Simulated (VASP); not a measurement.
Wanted: the native input for a VASP 6.6.1 run.

| Property | Result |
| --- | --- |
| Task | single point |
| Functional | PBEsol |
| Potentials or basis | VASP PAW PBE potentials, release 64 (Yb, B) |
| Cutoff | 520 eV |
| k mesh | 15 × 15 × 12 |
| Occupations | gaussian, width 0.1 eV |
| Spin | no spin polarisation |
| Dipole correction | no |
| Further INCAR settings | ALGO = Normal; EDIFF = 1e-06; NBANDS = 22 |

The structure of YbB2 (pbesol) lies in POSCAR:

```
YbB2
1.0
    3.1708160610      0.0000000000      0.0000000000
   -1.5854080305      2.7460072595      0.0000000000
    0.0000000000      0.0000000000      3.7445122543
Yb B
1 2
Direct
    0.0000000000      0.0000000000      0.0000000000
    0.3333333333      0.6666666667      0.5000000000
    0.6666666667      0.3333333333      0.5000000000
```

This cell differs from its parent crystal: volume scaled by 0.97, then relaxed in part.

One way to write it, as run:

INCAR

```
SYSTEM = YbB2
PREC     = Accurate       ! precision mode
ENCUT    = 520            ! plane-wave cutoff, eV
EDIFF    = 1E-6           ! SCF threshold, eV
ISMEAR   = 0              ! smearing method
SIGMA    = 0.1            ! smearing width, eV
LREAL    = .FALSE.        ! projectors in reciprocal space
LASPH    = .TRUE.         ! aspherical terms in the spheres
NELM     = 60             ! most SCF steps
ALGO     = Normal         ! electronic algorithm
ISIF     = 2              ! what is computed and relaxed
LWAVE    = .FALSE.        ! write WAVECAR
LCHARG   = .FALSE.        ! write CHGCAR
GGA      = PS             ! functional
NBANDS   = 22             ! bands
```

KPOINTS

```
Automatic mesh
0
G
  15 15 12
  0 0 0
```

Potentials or basis: VASP PAW PBE potentials, release 64 (Yb, B).

The run is started by

```bash
$ cat potpaw_PBE.64/Yb/POTCAR potpaw_PBE.64/B/POTCAR > POTCAR
$ mpirun -np 1 vasp_std > vasp.out
```

It gave:

| Item | Value |
| --- | --- |
| Pressure | 10.9 GPa |
| Band gap on the k mesh | zero (band 15 reaches 5.32 eV, above the bottom of band 16 at 3.91 eV) |

Caveat: the PAW data sets were made with another functional, which shifts forces and pressure a little; spin-orbit coupling is left out, which moves the levels of the heavy elements; without U or exact exchange the f levels are misplaced, which can shift volumes.

Run time: 3 min on 1 thread of Intel(R) Xeon(R) Platinum 8488C (Sapphire Rapids), with other jobs on the host, peak memory 0.27 GiB.
